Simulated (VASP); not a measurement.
## Ga2Pt: equation of state with PBE

Ga2Pt:

```
Pt Ga
1.0
     0.00000    2.95550    2.95550
     2.95550    0.00000    2.95550
     2.95550    2.95550    0.00000
Pt Ga
1 2
Direct
  0.00000 0.00000 0.00000
  0.75000 0.75000 0.75000
  0.25000 0.25000 0.25000
```

| Property | Result |
| --- | --- |
| Program | VASP 6.6.1 |
| Task | equation of state |
| Functional | PBE |
| Potentials or basis | VASP PAW PBE potentials, release 64 (Pt, Ga_d) |
| Cutoff | 520 eV |
| k mesh | 8 × 8 × 8 |
| Occupations | fermi-dirac, width 0.05 eV |
| Spin | no spin polarisation |

| Quantity | Value |
| --- | --- |
| Equilibrium volume | 18.12 Å³/atom |
| Bulk modulus | 110 GPa |
| Pressure derivative of the bulk modulus | 5.6 |

Energy against volume, from the lowest point:
| volume (Å³/atom) | energy (meV/atom) |
| --- | --- |
| 16.178 | 91.35 |
| 16.522 | 58.98 |
| 16.867 | 34.59 |
| 17.211 | 17.29 |
| 17.555 | 6.23 |
| 17.899 | 0.69 |
| 18.243 | 0.00 |

All runs of the series together: 2.3 min on 1 thread of Intel(R) Xeon(R) 6975P-C (Granite Rapids) (shared host).

Spin-orbit coupling is left out, which matters for the levels of Pt. PBE usually gives volumes a little too large and moduli too small.
